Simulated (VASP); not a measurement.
# EuMg3 (Fm-3m) in VASP: further runs

The runs below take EuMg3 through single point, with LDA.

Everything below comes from runs of VASP 6.6.1. Logs are shortened: lines on timing, memory, paths and dates and some standing lists are left out, and cuts for length are marked.

### 1 Starting point

Symmetry: Fm-3m, No. 225, cubic system. The conventional cell has a = 7.492 Å, b = 7.492 Å, c = 7.492 Å, α = 90.00°, β = 90.00°, γ = 90.00°. Eu (site symmetry m-3m) is surrounded by 8 Mg at 3.24 Å. Mg (site symmetry m-3m) is surrounded by 8 Mg at 3.24 Å. Mg (site symmetry -43m) is surrounded by 4 Eu at 3.24 Å and 4 Mg at 3.24 Å.

The cell comes from a database or a generator and needn't be the stable form of this composition.

### 2 Single point, LDA, collinear spin, typed start

Input file INCAR:

```
PREC     = Accurate       # precision mode
ENCUT    = 520            # plane-wave cutoff, eV
EDIFF    = 1E-6           # SCF threshold, eV
ISMEAR   = -1             # smearing method
SIGMA    = 0.15           # smearing width, eV
LREAL    = False          # projectors in reciprocal space
LASPH    = True           # aspherical terms in the spheres
NELM     = 150            # most SCF steps
ALGO     = Normal         # electronic algorithm
ISIF     = 2              # what is computed and relaxed
LWAVE    = False          # write WAVECAR
LCHARG   = True           # write CHGCAR
ISPIN    = 2              # spin polarisation
MAGMOM   = 7 0 0 0        # initial moments
LORBIT   = 11             # projections on sites
LMAXMIX  = 6              # l up to which the mixer works
GGA      = CA             # functional
LELF     = True           # ELF
LVHAR    = True         
NBANDS   = 24             # bands
```

Input file KPOINTS:

```
regular mesh
0
Gamma
  5 5 5
```

Input file POSCAR:

```
EuMg3
1.0
    0.0000000000      3.7460496000      3.7460496000
    3.7460496000      0.0000000000      3.7460496000
    3.7460496000      3.7460496000      0.0000000000
Eu Mg
1 3
Direct
    0.0000000000      0.0000000000      0.0000000000
    0.5000000000      0.5000000000      0.5000000000
    0.2500000000      0.2500000000      0.2500000000
    0.7500000000      0.7500000000      0.7500000000
```

Potentials or basis: VASP PAW PBE potentials, release 64 (Eu, Mg).

Launch:

```bash
> cat potpaw_PBE.64/Eu/POTCAR potpaw_PBE.64/Mg/POTCAR > POTCAR
> mpirun -np 1 vasp_std > vasp.out
```

OUTCAR:

```text
PREC = Accurate
   ENCUT = 520
   EDIFF = 1E-6
   ISMEAR = -1
   LREAL = False
   LASPH = True
   NELM = 150
   ISIF = 2
   ISPIN = 2
   LORBIT = 11
   GGA = CA

 ion  position               nearest neighbor table
   1  0.000  0.000  0.000-   3 3.24   4 3.24   4 3.24   4 3.24   4 3.24   3 3.24   3 3.24   3 3.24

   2  0.500  0.500  0.500-   3 3.24   4 3.24   3 3.24   3 3.24   3 3.24   4 3.24   4 3.24   4 3.24

   3  0.250  0.250  0.250-   1 3.24   2 3.24   1 3.24   1 3.24   1 3.24   2 3.24   2 3.24   2 3.24

   4  0.750  0.750  0.750-   1 3.24   2 3.24   2 3.24   2 3.24   2 3.24   1 3.24   1 3.24   1 3.24

  LATTYP: Found a face centered cubic cell.
 ALAT       =     7.4920992000

  Lattice vectors:

 A1 = (   0.0000000000,   3.7460496000,   3.7460496000)
 A2 = (   3.7460496000,   0.0000000000,   3.7460496000)
 A3 = (   3.7460496000,   3.7460496000,   0.0000000000)

Analysis of symmetry for initial positions (statically):
=====================================================================
 Subroutine PRICEL returns:
 Original cell was already a primitive cell.

 Routine SETGRP: Setting up the symmetry group for a
 face centered cubic supercell.

 Subroutine GETGRP returns: Found 48 space group operations
 (whereof 48 operations were pure point group operations)
 out of a pool of 48 trial point group operations.

The static configuration has the point symmetry O_h .

Analysis of symmetry for dynamics (positions and initial velocities):
=====================================================================
 Subroutine PRICEL returns:
 Original cell was already a primitive cell.

 Routine SETGRP: Setting up the symmetry group for a
 face centered cubic supercell.

 Subroutine GETGRP returns: Found 48 space group operations
 (whereof 48 operations were pure point group operations)
 out of a pool of 48 trial point group operations.

The dynamic configuration has the point symmetry O_h .

Analysis of structural, dynamic, and magnetic symmetry:
=====================================================================
 Subroutine PRICEL returns:
 Original cell was already a primitive cell.

 Routine SETGRP: Setting up the symmetry group for a
 face centered cubic supercell.

 Subroutine GETGRP returns: Found 48 space group operations
 (whereof 48 operations were pure point group operations)
 out of a pool of 48 trial point group operations.

The overall configuration has the point symmetry O_h .
[... 115 lines left out ...]
   AEXX    =    0.0000 exact exchange contribution
   IVDW    =     0    specifies the selected vdW correction
   LEPSILON=     F    determine dielectric tensor
   LRPA    =     F    only Hartree local field effects (RPA)
 spin polarized calculation
  energy-cutoff  :      520.00
  volume of cell :      105.14
 maximum number of plane-waves:      2842
   NGX = 19   NGY = 19   NGZ = 19

 number of electron      23.0000006 magnetization       7.0260683

 Free energy of the ion-electron system (eV)
  ---------------------------------------------------
  ext. energy  EPLUGINS =         0.00000000
  ---------------------------------------------------
  free energy    TOTEN  =       -17.23853360 eV

  energy without entropy =      -16.92734833  energy(sigma->0) =      -17.08294097

 E-fermi :   2.1842     XC(G=0):  -9.0436

 val. band max:        2.1451862903   @ k =  -0.2000   0.2000   0.0000
 cond. band min:       2.2139457246   @ k =   0.4000   0.2000   0.0000
 fundamental gap:      0.0687594343
 Fermi energy:         2.1841940316

 spin component 1

 k-point     1 :       0.0000    0.0000    0.0000
  band No.  band energies     occupation
      1     -39.0368      1.00000
      2     -17.9407      1.00000
      3     -17.9407      1.00000
      4     -17.9407      1.00000
      5      -3.7576      1.00000
      6       1.4950      0.99000
[... 249 lines left out ...]
     22       7.1898      0.00000
     23       7.9971      0.00000
 Fermi energy:         2.1841940316

 spin component 2

 k-point     1 :       0.0000    0.0000    0.0000
  band No.  band energies     occupation
      1     -36.2640      1.00000
      2     -15.8829      1.00000
      3     -15.8829      1.00000
      4     -15.8829      1.00000
      5      -3.6016      1.00000
      6       2.1035      0.63127
[... 249 lines left out ...]
     22       7.6552      0.00000
     23       8.5787      0.00000
 [bands above 23 left out]

------------------------ aborting loop because EDIFF is reached ----------------------------------------

  FORCE on cell =-STRESS in cart. coord.  units (eV):
  Direction    XX          YY          ZZ          XY          YZ          ZX
  --------------------------------------------------------------------------------------
  -------------------------------------------------------------------------------------
  Total       -1.6136763     -1.6136763     -1.6136763      0.0000000      0.0000000      0.0000000
  in kB      -24.5910140    -24.5910140    -24.5910140      0.0000000      0.0000000      0.0000000
  external PRESSURE =     -24.5910140 kB  Pullay stress =       0.0000000 kB

 VOLUME and BASIS-vectors are now :
 -----------------------------------------------------------------------------
  energy-cutoff  :      520.00
  volume of cell :      105.14
      direct lattice vectors                 reciprocal lattice vectors
     0.000000000  3.746049600  3.746049600    -0.133473940  0.133473940  0.133473940
     3.746049600  0.000000000  3.746049600     0.133473940 -0.133473940  0.133473940
     3.746049600  3.746049600  0.000000000     0.133473940  0.133473940 -0.133473940

 POSITION                                       TOTAL-FORCE (eV/Angst)
 -----------------------------------------------------------------------------------
      0.00000      0.00000      0.00000         0.000000     -0.000000      0.000000
      3.74605      3.74605      3.74605         0.000000     -0.000000      0.000000
      1.87302      1.87302      1.87302         0.000000      0.000000     -0.000000
      5.61907      5.61907      5.61907        -0.000000     -0.000000      0.000000
 -----------------------------------------------------------------------------------
    total drift:                               -0.000000      0.000000     -0.000000

  FREE ENERGIE OF THE ION-ELECTRON SYSTEM (eV)
  ---------------------------------------------------
  free  energy   TOTEN  =       -17.2385335960 eV

  energy  without entropy=      -16.9273483343  energy(sigma->0) =      -17.08294097

 total charge

# of ion       s       p       d       f       tot
--------------------------------------------------
    1        2.044   5.657   0.451   6.556  14.709
    2        0.201   0.128   0.008   0.000   0.337
    3        0.239   0.122   0.009   0.000   0.370
    4        0.239   0.122   0.009   0.000   0.370
--------------------------------------------------
tot          2.722   6.030   0.477   6.556  15.785

 magnetization (x)

# of ion       s       p       d       f       tot
--------------------------------------------------
    1       -0.002  -0.083   0.103   6.543   6.561
    2       -0.005   0.000   0.001   0.000  -0.003
    3       -0.002   0.007   0.001   0.000   0.006
    4       -0.002   0.007   0.001   0.000   0.006
--------------------------------------------------
tot         -0.010  -0.069   0.106   6.543   6.570
```

It took 2.2 min on 1 thread of AMD EPYC 7R43 (Zen 3), shared host; peak memory 0.21 GiB.

What came out:

* Free energy: -17.2385 eV
* Pressure: -2.5 GPa
* Band gap on the k mesh: none (metal or under the smearing width)
* Net moment: 7.03 μB per cell
* Site moments: Eu +6.56; Mg -0.00, +0.01 μB
* Valence electrons inside the program's atomic spheres: Eu 14.71; Mg 0.34, 0.37

Levels at points of the mesh, in eV from the Fermi level:
Spin up:
```csv
k point,band 12,band 13,band 14,band 15,band 16,band 17,band 18,band 19
"(0.00, 0.00, 0.00)",-0.53,-0.41,-0.41,-0.41,1.24,1.24,2.21,2.21
```
Spin down:
| k point | band 4 | band 5 | band 6 | band 7 | band 8 | band 9 | band 10 | band 11 | band 12 | band 13 |
| --- | --- | --- | --- | --- | --- | --- | --- | --- | --- | --- |
| (0.00, 0.00, 0.00) | -18.07 | -5.79 | -0.08 | -0.08 | -0.08 | 1.75 | 1.75 | 1.80 | 2.02 | 2.02 |

Caveat: the PAW data sets were made with another functional, which shifts forces and pressure a little; spin-orbit coupling is left out, which moves the levels of the heavy elements; without U or exact exchange the f levels are misplaced, which can shift volumes.

### 3 Single point, LDA, collinear spin, typed start

Input file INCAR:

```
SYSTEM = EuMg3
PREC     = Accurate       ! precision mode
ENCUT    = 520            ! plane-wave cutoff, eV
EDIFF    = 1E-6           ! SCF threshold, eV
ISMEAR   = -1             ! smearing method
SIGMA    = 0.15           ! smearing width, eV
LREAL    = .FALSE.        ! projectors in reciprocal space
LASPH    = .TRUE.         ! aspherical terms in the spheres
NELM     = 150            ! most SCF steps
ALGO     = Normal         ! electronic algorithm
ISIF     = 2              ! what is computed and relaxed
LWAVE    = .FALSE.        ! write WAVECAR
LCHARG   = .FALSE.        ! write CHGCAR
ISPIN    = 2              ! spin polarisation
MAGMOM   = 7 0 0 0        ! initial moments
LORBIT   = 11             ! projections on sites
LMAXMIX  = 6              ! l up to which the mixer works
GGA      = CA             ! functional
NBANDS   = 24             ! bands
```

Input file KPOINTS:

```
regular mesh
0
G
  5 5 5
  0 0 0
```

POSCAR is that of step 2.

Potentials or basis: VASP PAW PBE potentials, release 64 (Eu, Mg).

Launch:

```bash
> cat potpaw_PBE.64/Eu/POTCAR potpaw_PBE.64/Mg/POTCAR > POTCAR
> mpirun -np 1 vasp_std > vasp.out
```

It took 2 min on 1 thread of AMD EPYC 7R43 (Zen 3), shared host; peak memory 0.21 GiB.

Results (log left out):

```
Free energy                                           : -17.2385 eV
Pressure                                              : -2.5 GPa
Band gap on the k mesh                                : none (metal or under the smearing width)
Net moment                                            : 7.03 μB per cell
Site moments                                          : Eu +6.56; Mg -0.00, +0.01 μB
Valence electrons inside the program's atomic spheres : Eu 14.71; Mg 0.34, 0.37
```

Levels at points of the mesh, in eV from the Fermi level:
Spin up:
```tsv
k point	band 13	band 14	band 15	band 16	band 17	band 18
(0.00, 0.00, 0.00)	-0.41	-0.41	-0.41	1.24	1.24	2.21
```
Spin down:
```
           k point  band 6  band 7  band 8  band 9  band 10  band 11
(0.00, 0.00, 0.00)   -0.08   -0.08   -0.08    1.75     1.75     1.80
```

Caveat: the PAW data sets were made with another functional, which shifts forces and pressure a little; spin-orbit coupling is left out, which moves the levels of the heavy elements; without U or exact exchange the f levels are misplaced, which can shift volumes.
